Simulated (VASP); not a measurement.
Ti3As, 4 atoms in the cell. Symmetry: Fm-3m, No. 225, cubic system. The conventional cell has a = 6.550 Å, b = 6.550 Å, c = 6.550 Å, α = 90.00°, β = 90.00°, γ = 90.00°. Ti (site symmetry m-3m) has 8 Ti at 2.84 Å as nearest neighbours. Ti (site symmetry -43m) has 4 As at 2.84 Å and 4 Ti at 2.84 Å as nearest neighbours. As (site symmetry m-3m) has 8 Ti at 2.84 Å as nearest neighbours. The cell comes from a database or a generator and needn't be the stable form of this composition. The cell isn't the ideal one: Cu replaced by Ti, lengths x 1.098, strained and moved within the space group.

- Program: VASP 6.6.1
- Task: single point
- Functional: PBEsol
- Potentials or basis: VASP PAW PBE potentials, release 64 (Ti_sv, As)
- Cutoff: 520 eV
- k mesh: 6 × 6 × 6
- Occupations: gaussian, width 0.1 eV
- Spin: no spin polarisation
- Dipole correction: no
- Further INCAR settings: ALGO = Normal; EDIFF = 1e-06; NBANDS = 28

Potentials or basis: VASP PAW PBE potentials, release 64 (Ti_sv, As).

Launch:

```bash
$ cat potpaw_PBE.64/Ti_sv/POTCAR potpaw_PBE.64/As/POTCAR > POTCAR
$ mpirun -np 1 vasp_std > vasp.out
```

Hardware: 1 thread of Intel(R) Xeon(R) Platinum 8259CL CPU @ 2.50GHz (Skylake/Cascade Lake) (shared host).

Problem. Estimate the wall time of this run.

Solution. Run time: 37 s on 1 thread of Intel(R) Xeon(R) Platinum 8259CL CPU @ 2.50GHz (Skylake/Cascade Lake), on a shared host, peak memory 0.2 GiB. Counts: scf iterations 14, k points 16.
